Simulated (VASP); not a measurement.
# ScHg (Pm-3m) in VASP: further runs

ScHg is run at these levels: PBEsol; tasks: single point.

Everything below comes from runs of VASP 6.6.1. Logs are shortened: lines on timing, memory, paths and dates and some standing lists are left out, and cuts for length are marked.

**1. The cell of the first run**

Symmetry: Pm-3m, No. 221, cubic system. Conventional cell: a = 3.421 Å, b = 3.421 Å, c = 3.421 Å, α = 90.00°, β = 90.00°, γ = 90.00°. Within 3.9 Å of Sc (site symmetry m-3m) lie 8 Hg at 2.96 Å and 6 Sc at 3.42 Å. Hg (site symmetry m-3m) has 8 Sc at 2.96 Å and 6 Hg at 3.42 Å within 3.9 Å.

**2. Single point, PBEsol**

File INCAR:

```
ALGO = Normal
EDIFF = 1E-7
ENCUT = 520
GGA = PS
ISIF = 2
ISMEAR = -1
LASPH = T
LCHARG = F
LREAL = F
LWAVE = F
NBANDS = 18
NELM = 100
PREC = Accurate
SIGMA = 0.1
```

File KPOINTS:

```
k-points
0
Gamma
  8 8 8
```

File POSCAR:

```
ScHg
1.0
    3.4210055523      0.0000000000      0.0000000000
    0.0000000000      3.4210055523      0.0000000000
    0.0000000000      0.0000000000      3.4210055523
Sc Hg
1 1
Direct
    0.5000000000      0.5000000000      0.5000000000
    0.0000000000      0.0000000000      0.0000000000
```

Potentials or basis: VASP PAW PBE potentials, release 64 (Sc_sv, Hg).

The run is started by

```console
$ cat potpaw_PBE.64/Sc_sv/POTCAR potpaw_PBE.64/Hg/POTCAR > POTCAR
$ mpirun -np 1 vasp_std > vasp.out
```

OUTCAR:

```text
EDIFF = 1E-7
   ENCUT = 520
   GGA = PS
   ISIF = 2
   ISMEAR = -1
   LASPH = T
   LREAL = F
   NELM = 100
   PREC = Accurate

 ion  position               nearest neighbor table
   1  0.500  0.500  0.500-   2 2.96   2 2.96   2 2.96   2 2.96   2 2.96   2 2.96   2 2.96   2 2.96

   2  0.000  0.000  0.000-   1 2.96   1 2.96   1 2.96   1 2.96   1 2.96   1 2.96   1 2.96   1 2.96

  LATTYP: Found a simple cubic cell.
 ALAT       =     3.4210055523

  Lattice vectors:

 A1 = (   3.4210055523,   0.0000000000,   0.0000000000)
 A2 = (   0.0000000000,   3.4210055523,   0.0000000000)
 A3 = (   0.0000000000,   0.0000000000,   3.4210055523)

Analysis of symmetry for initial positions (statically):
=====================================================================
 Subroutine PRICEL returns:
 Original cell was already a primitive cell.

 Routine SETGRP: Setting up the symmetry group for a
 simple cubic supercell.

 Subroutine GETGRP returns: Found 48 space group operations
 (whereof 48 operations were pure point group operations)
 out of a pool of 48 trial point group operations.

The static configuration has the point symmetry O_h .

Analysis of symmetry for dynamics (positions and initial velocities):
=====================================================================
 Subroutine PRICEL returns:
 Original cell was already a primitive cell.

 Routine SETGRP: Setting up the symmetry group for a
 simple cubic supercell.

 Subroutine GETGRP returns: Found 48 space group operations
 (whereof 48 operations were pure point group operations)
 out of a pool of 48 trial point group operations.

The dynamic configuration has the point symmetry O_h .

 Subroutine INISYM returns: Found 48 space group operations
 (whereof 48 operations are pure point group operations),
 and found     1 'primitive' translations

----------------------------------------------------------------------------------------

                                     Primitive cell

  volume of cell :      40.0370

  direct lattice vectors                    reciprocal lattice vectors
     3.421005552  0.000000000  0.000000000     0.292311715  0.000000000  0.000000000
     0.000000000  3.421005552  0.000000000     0.000000000  0.292311715  0.000000000
     0.000000000  0.000000000  3.421005552     0.000000000  0.000000000  0.292311715

  length of vectors
     3.421005552  3.421005552  3.421005552     0.292311715  0.292311715  0.292311715

  position of ions in fractional coordinates (direct lattice)
     0.500000000  0.500000000  0.500000000
     0.000000000  0.000000000  0.000000000

  ion indices of the primitive-cell ions
   primitive index   ion index
                 1           1
                 2           2

----------------------------------------------------------------------------------------

 KPOINTS: k-points

Automatic generation of k-mesh.
 Grid dimensions read from file:
 generate k-points for:    8    8    8

 Generating k-lattice:

  Cartesian coordinates                     Fractional coordinates (reciprocal lattice)
     0.036538964  0.000000000  0.000000000     0.125000000  0.000000000  0.000000000
     0.000000000  0.036538964  0.000000000     0.000000000  0.125000000  0.000000000
     0.000000000  0.000000000  0.036538964     0.000000000  0.000000000  0.125000000

  Length of vectors
     0.036538964  0.036538964  0.036538964

  Shift w.r.t. Gamma in fractional coordinates (k-lattice)
     0.000000000  0.000000000  0.000000000

 Subroutine IBZKPT returns following result:
 ===========================================

 Found     35 irreducible k-points:

 Following reciprocal coordinates:
            Coordinates               Weight
  0.000000  0.000000  0.000000      1.000000
  0.125000  0.000000  0.000000      6.000000
  0.250000  0.000000  0.000000      6.000000
  0.375000  0.000000  0.000000      6.000000
  0.500000  0.000000  0.000000      3.000000
  0.125000  0.125000  0.000000     12.000000
[... 16 lines left out ...]
  0.375000  0.375000  0.125000     24.000000
  0.500000  0.375000  0.125000     24.000000
 [... further k-points ...]
   k-points           NKPTS =     35   k-points in BZ     NKDIM =     35   number of bands    NBANDS=     18
   number of dos      NEDOS =    301   number of ions     NIONS =      2
   total plane-waves  NPLWV =  21952
   dimension x,y,z NGX =    28 NGY =   28 NGZ =   28
   dimension x,y,z NGXF=    56 NGYF=   56 NGZF=   56
   ions per type =               1   1
   NGX,Y,Z   is equivalent  to a cutoff of  13.61, 13.61, 13.61 a.u.
   NGXF,Y,Z  is equivalent  to a cutoff of  27.21, 27.21, 27.21 a.u.
 SYSTEM =  unknown system
   PREC   = accura    normal or accurate (medium, high low for compatibility)
   ISTART =      0    job   : 0-new  1-cont  2-samecut
   ICHARG =      2    charge: 1-file 2-atom 10-const
   ISPIN  =      1    spin polarized calculation?
   LNONCOLLINEAR =      F non collinear calculations
   LSORBIT =      F    spin-orbit coupling
[... 21 lines left out ...]
   IMIX   =      4    mixing-type and parameters
     AMIX     =   0.40;   BMIX     =  1.00
     AMIX_MAG =   1.60;   BMIX_MAG =  1.00
  volume/ion in A,a.u.               =      20.02       135.09
  Fermi-wavevector in a.u.,A,eV,Ry     =   1.360913  2.571752 25.199132  1.852084
  Thomas-Fermi vector in A             =   2.487534
   LORBIT       =      0    0 simple, 1 ext, 2 COOP (PROOUT), +10 PAW based schemes
   GGA     = PS    functional components
   LHFCALC =     F    Hartree Fock is set to
   AEXX    =    0.0000 exact exchange contribution
   IVDW    =     0    specifies the selected vdW correction
   LEPSILON=     F    determine dielectric tensor
   LRPA    =     F    only Hartree local field effects (RPA)
 non-spin polarized calculation
  energy-cutoff  :      520.00
  volume of cell :       40.04
 maximum number of plane-waves:      1108
 NGX is ok and might be reduce to    28
   NGX = 13   NGY = 13   NGZ = 13

 number of electron      22.9999996 magnetization

 Free energy of the ion-electron system (eV)
  ---------------------------------------------------
  ext. energy  EPLUGINS =         0.00000000
  ---------------------------------------------------
  free energy    TOTEN  =        -8.26571240 eV

  energy without entropy =       -8.19904909  energy(sigma->0) =       -8.23238074

 E-fermi :   4.8226     XC(G=0): -11.4348

 val. band max:        4.7839187840   @ k =   0.5000   0.0000   0.0000
 cond. band min:       4.8469781520   @ k =   0.3750   0.0000   0.0000
 fundamental gap:      0.0630593680
 Fermi energy:         4.8226033889

 k-point     1 :       0.0000    0.0000    0.0000
  band No.  band energies     occupation
      1     -44.8709      2.00000
      2     -23.5358      2.00000
      3     -23.5358      2.00000
      4     -23.5358      2.00000
      5      -4.0963      2.00000
      6      -3.4026      2.00000
[... 10 lines left out ...]
     17       9.9934      0.00000
     18       9.9934      0.00000

 k-point     2 :       0.1250    0.0000    0.0000
  band No.  band energies     occupation
      1     -44.8690      2.00000
      2     -23.5591      2.00000
      3     -23.5344      2.00000
      4     -23.5344      2.00000
      5      -3.8667      2.00000
      6      -3.3710      2.00000
[... 10 lines left out ...]
     17      10.7437      0.00000
     18      10.7437      0.00000

 k-point     3 :       0.2500    0.0000    0.0000
  band No.  band energies     occupation
      1     -44.8646      2.00000
      2     -23.6148      2.00000
      3     -23.5310      2.00000
      4     -23.5310      2.00000
      5      -3.4243      2.00000
      6      -3.2932      2.00000
[... 10 lines left out ...]
     17      12.3056      0.00000
     18      12.3056      0.00000

 k-point     4 :       0.3750    0.0000    0.0000
  band No.  band energies     occupation
      1     -44.8601      2.00000
      2     -23.6699      2.00000
      3     -23.5276      2.00000
      4     -23.5276      2.00000
      5      -3.2127      2.00000
      6      -3.1767      2.00000
[... 375 lines left out ...]
      4     -23.5390      2.00000
      5      -3.1118      2.00000
      6      -3.0167      2.00000
[... 10 lines left out ...]
     17      10.6069      0.00000
     18      13.0063      0.00000

 k-point    23 :       0.3750    0.3750    0.1250
  band No.  band energies     occupation
      1     -44.8487      2.00000
      2     -23.6481      2.00000
      3     -23.6443      2.00000
      4     -23.5358      2.00000
      5      -3.2447      2.00000
      6      -3.0343      2.00000
[... 10 lines left out ...]
     17       9.3782      0.00000
     18      12.2041      0.00000

 k-point    24 :       0.5000    0.3750    0.1250
  band No.  band energies     occupation
      1     -44.8470      2.00000
      2     -23.6667      2.00000
      3     -23.6428      2.00000
      4     -23.5336      2.00000
      5      -3.3157      2.00000
      6      -3.0374      2.00000
[... 10 lines left out ...]
     17       9.3486      0.00000
     18      11.5137      0.00000

 [... further k-points ...]

------------------------ aborting loop because EDIFF is reached ----------------------------------------

  FORCE on cell =-STRESS in cart. coord.  units (eV):
  Direction    XX          YY          ZZ          XY          YZ          ZX
  --------------------------------------------------------------------------------------
  -------------------------------------------------------------------------------------
  Total        1.0494688      1.0494688      1.0494688      0.0000000      0.0000000      0.0000000
  in kB       41.9970510     41.9970510     41.9970510      0.0000000      0.0000000      0.0000000
  external PRESSURE =      41.9970510 kB  Pullay stress =       0.0000000 kB

 VOLUME and BASIS-vectors are now :
 -----------------------------------------------------------------------------
  energy-cutoff  :      520.00
  volume of cell :       40.04
      direct lattice vectors                 reciprocal lattice vectors
     3.421005552  0.000000000  0.000000000     0.292311715  0.000000000  0.000000000
     0.000000000  3.421005552  0.000000000     0.000000000  0.292311715  0.000000000
     0.000000000  0.000000000  3.421005552     0.000000000  0.000000000  0.292311715

 POSITION                                       TOTAL-FORCE (eV/Angst)
 -----------------------------------------------------------------------------------
      1.71050      1.71050      1.71050         0.000000      0.000000      0.000000
      0.00000      0.00000      0.00000         0.000000      0.000000      0.000000
 -----------------------------------------------------------------------------------
    total drift:                                0.000000      0.000000      0.000000

  FREE ENERGIE OF THE ION-ELECTRON SYSTEM (eV)
  ---------------------------------------------------
  free  energy   TOTEN  =        -8.2657123957 eV

  energy  without entropy=       -8.1990490905  energy(sigma->0) =       -8.23238074
```

It took 28 s on 1 thread of Intel Xeon 8259CL, shared host; peak memory 0.17 GiB.

What came out:

| Property | Result |
| --- | --- |
| Free energy | -8.2657 eV |
| Pressure | 4.2 GPa |
| Band gap on the k mesh | zero (an odd number of electrons rules out a gap without spin polarisation) |

Caveat: the cell stands under pressure; the PAW data sets were made with another functional, which shifts forces and pressure a little; spin-orbit coupling is left out, which moves the levels of the heavy elements.

**3. Single point, PBEsol**

This run uses another cell than the first one, of 20.65 Å³/atom.

File INCAR:

```
PREC = Accurate
ENCUT = 520
EDIFF = 1E-6
ISMEAR = -1
SIGMA = 0.1
LREAL = False
LASPH = True
NELM = 60
ALGO = Normal
ISIF = 2
LWAVE = False
LCHARG = False
GGA = PS
NBANDS = 18
```

File KPOINTS:

```
Automatic mesh
0
Gamma
  8 8 8
```

File POSCAR:

```
ScHg
1.0
    3.4566435916      0.0000000000      0.0000000000
    0.0000000000      3.4566435916      0.0000000000
    0.0000000000      0.0000000000      3.4566435916
Sc Hg
1 1
Direct
    0.5000000000      0.5000000000      0.5000000000
    0.0000000000      0.0000000000      0.0000000000
```

Potentials or basis: VASP PAW PBE potentials, release 64 (Sc_sv, Hg).

The run is started by

```console
$ cat potpaw_PBE.64/Sc_sv/POTCAR potpaw_PBE.64/Hg/POTCAR > POTCAR
$ mpirun -np 1 vasp_std > vasp.out
```

Wall time 26 s (1 thread of Intel Xeon 8259CL, shared host); peak memory 0.17 GiB.

The run converged. Its results:

| Item | Value |
| --- | --- |
| Free energy | -8.2870 eV |
| Pressure | 1.1 GPa |
| Band gap on the k mesh | zero (an odd number of electrons rules out a gap without spin polarisation) |

Levels at points of the mesh, in eV from the Fermi level:
| k point | band 9 | band 10 | band 11 | band 12 | band 13 | band 14 | band 15 | band 16 |
| --- | --- | --- | --- | --- | --- | --- | --- | --- |
| (0.00, 0.00, 0.00) | -7.19 | -7.19 | 0.36 | 0.36 | 2.58 | 2.58 | 2.58 | 5.04 |
| (0.50, 0.00, 0.00) | -7.11 | -5.08 | -3.93 | -0.01 | 0.84 | 0.84 | 2.36 | 3.29 |
| (0.50, 0.50, 0.00) | -6.68 | -4.09 | -1.00 | -1.00 | 0.64 | 2.16 | 2.16 | 3.07 |
| (0.50, 0.50, 0.50) | -6.65 | -1.83 | -1.83 | -1.83 | -0.81 | 3.13 | 3.13 | 5.59 |

Caveat: the PAW data sets were made with another functional, which shifts forces and pressure a little; spin-orbit coupling is left out, which moves the levels of the heavy elements.

**4. Single point, PBEsol**

This run uses another cell than the first one, of 21.28 Å³/atom.

File INCAR:

```
ALGO = Normal
EDIFF = 1E-6
ENCUT = 520
GGA = PS
ISIF = 2
ISMEAR = -1
LASPH = T
LCHARG = F
LREAL = F
LWAVE = F
NBANDS = 18
NELM = 60
PREC = Accurate
SIGMA = 0.1
```

File KPOINTS:

```
k-points
0
Gamma
  8 8 8
```

File POSCAR:

```
ScHg
1.0
    3.4915615467      0.0000000000      0.0000000000
    0.0000000000      3.4915615467      0.0000000000
    0.0000000000      0.0000000000      3.4915615467
Sc Hg
1 1
Direct
    0.5000000000      0.5000000000      0.5000000000
    0.0000000000      0.0000000000      0.0000000000
```

The run is started by

```console
$ cat potpaw_PBE.64/Sc_sv/POTCAR potpaw_PBE.64/Hg/POTCAR > POTCAR
$ mpirun -np 1 vasp_std > vasp.out
```

Run time: 29 s. Hardware: 1 thread of Intel Xeon 8259CL, shared host; peak memory 0.17 GiB.

It converged, with:

```
Free energy            : -8.2858 eV
Pressure               : -1.6 GPa
Band gap on the k mesh : zero (an odd number of electrons rules out a gap without spin polarisation)
```

Levels at points of the mesh, in eV from the Fermi level:
```
           k point  band 8  band 9  band 10  band 11  band 12  band 13  band 14  band 15  band 16  band 17
(0.00, 0.00, 0.00)   -7.12   -7.12    -7.12     0.34     0.34     2.48     2.48     2.48     4.93     4.93
(0.50, 0.00, 0.00)   -7.34   -7.04    -5.05    -3.85     0.02     0.82     0.82     2.27     3.16     9.92
(0.50, 0.50, 0.00)   -7.46   -6.64    -4.06    -0.98    -0.98     0.59     2.07     2.07     2.96     4.18
(0.50, 0.50, 0.50)   -6.62   -6.62    -1.74    -1.74    -1.74    -0.91     3.01     3.01     5.40     5.40
```

Caveat: the PAW data sets were made with another functional, which shifts forces and pressure a little; spin-orbit coupling is left out, which moves the levels of the heavy elements.

**5. Single point, PBEsol**

This run uses another cell than the first one, of 21.91 Å³/atom.

File INCAR:

```
SYSTEM = ScHg
PREC = Accurate
ENCUT = 520
EDIFF = 1E-7
ISMEAR = -1
SIGMA = 0.1
LREAL = .False.
LASPH = .True.
NELM = 60
ALGO = Normal
ISIF = 2
LWAVE = .False.
LCHARG = .False.
GGA = PS
NBANDS = 18
```

File KPOINTS:

```
Automatic mesh
0
Gamma
  8 8 8
  0 0 0
```

File POSCAR:

```
ScHg
1.0
    3.5257947253      0.0000000000      0.0000000000
    0.0000000000      3.5257947253      0.0000000000
    0.0000000000      0.0000000000      3.5257947253
Sc Hg
1 1
Direct
    0.5000000000      0.5000000000      0.5000000000
    0.0000000000      0.0000000000      0.0000000000
```

The run is started by

```console
$ cat potpaw_PBE.64/Sc_sv/POTCAR potpaw_PBE.64/Hg/POTCAR > POTCAR
$ mpirun -np 1 vasp_std > vasp.out
```

Wall time 37 s (1 thread of Intel Xeon 8259CL, shared host); peak memory 0.17 GiB.

The run converged. Its results:

| Quantity | Value |
| --- | --- |
| Free energy | -8.2655 eV |
| Pressure | -3.7 GPa |
| Band gap on the k mesh | zero (an odd number of electrons rules out a gap without spin polarisation) |

Levels at points of the mesh, in eV from the Fermi level:
| k point | band 8 | band 9 | band 10 | band 11 | band 12 | band 13 | band 14 | band 15 | band 16 | band 17 |
| --- | --- | --- | --- | --- | --- | --- | --- | --- | --- | --- |
| (0.00, 0.00, 0.00) | -7.06 | -7.06 | -7.06 | 0.33 | 0.33 | 2.38 | 2.38 | 2.38 | 4.82 | 4.82 |
| (0.50, 0.00, 0.00) | -7.27 | -6.98 | -5.03 | -3.76 | 0.04 | 0.81 | 0.81 | 2.20 | 3.04 | 9.64 |
| (0.50, 0.50, 0.00) | -7.37 | -6.60 | -4.03 | -0.95 | -0.95 | 0.55 | 1.98 | 1.98 | 2.85 | 3.99 |
| (0.50, 0.50, 0.50) | -6.58 | -6.58 | -1.66 | -1.66 | -1.66 | -0.99 | 2.90 | 2.90 | 5.22 | 5.22 |

Caveat: the cell stands under tension; the PAW data sets were made with another functional, which shifts forces and pressure a little; spin-orbit coupling is left out, which moves the levels of the heavy elements.

**6. Single point, PBEsol**

This run uses another cell than the first one, of 22.55 Å³/atom.

File INCAR:

```
SYSTEM = ScHg
ALGO = Normal
EDIFF = 1E-6
ENCUT = 520
GGA = PS
ISIF = 2
ISMEAR = -1
LASPH = .TRUE.
LCHARG = .FALSE.
LREAL = .FALSE.
LWAVE = .FALSE.
NBANDS = 18
NELM = 80
PREC = Accurate
SIGMA = 0.1
```

File KPOINTS:

```
k-points
0
G
  8 8 8
  0 0 0
```

File POSCAR:

```
ScHg
1.0
    3.5593757438      0.0000000000      0.0000000000
    0.0000000000      3.5593757438      0.0000000000
    0.0000000000      0.0000000000      3.5593757438
Sc Hg
1 1
Direct
    0.5000000000      0.5000000000      0.5000000000
    0.0000000000      0.0000000000      0.0000000000
```

Potentials or basis: VASP PAW PBE potentials, release 64 (Sc_sv, Hg).

The run is started by

```console
$ cat potpaw_PBE.64/Sc_sv/POTCAR potpaw_PBE.64/Hg/POTCAR > POTCAR
$ mpirun -np 1 vasp_std > vasp.out
```

It took 42 s on 1 thread of Intel Xeon 8259CL, shared host; peak memory 0.18 GiB.

It converged, with:

```yaml
Free_energy: -8.2293 eV
Pressure: -5.6 GPa
Band_gap_on_the_k_mesh: zero (an odd number of electrons rules out a gap without spin polarisation)
```

Levels at points of the mesh, in eV from the Fermi level:
```
           k point  band 10  band 11  band 12  band 13  band 14  band 15
(0.00, 0.00, 0.00)    -7.00     0.31     0.31     2.29     2.29     2.29
(0.50, 0.00, 0.00)    -5.00    -3.68     0.06     0.79     0.79     2.12
(0.50, 0.50, 0.00)    -3.99    -0.93    -0.93     0.51     1.90     1.90
(0.50, 0.50, 0.50)    -1.59    -1.59    -1.59    -1.07     2.79     2.79
```

Caveat: the cell stands under tension; the PAW data sets were made with another functional, which shifts forces and pressure a little; spin-orbit coupling is left out, which moves the levels of the heavy elements.

**7. Overview**

```csv
cell,gap on the mesh (eV),pressure (GPa)
"a = 3.421 Å, 2 atoms",none,4.2
"a = 3.457 Å, 2 atoms",none,1.1
"a = 3.492 Å, 2 atoms",none,-1.6
"a = 3.526 Å, 2 atoms",none,-3.7
"a = 3.559 Å, 2 atoms",none,-5.6
```

Alike in all rows: task single point; level PBEsol; potentials or basis VASP PAW PBE potentials, release 64 (Sc_sv, Hg); no spin polarisation; k mesh 8 × 8 × 8; cutoff (eV) 520; smearing fermi-dirac 0.1 eV.

Caveats: the PAW data sets were made with another functional, which shifts forces and pressure a little; spin-orbit coupling is left out, which moves the levels of the heavy elements; the cell stands under tension (at least some runs); the cell stands under pressure (at least some runs).

Absolute energies hang on the potentials; compare differences alone.

The gap in the log of VASP goes by the Fermi energy; the results here count the filled bands.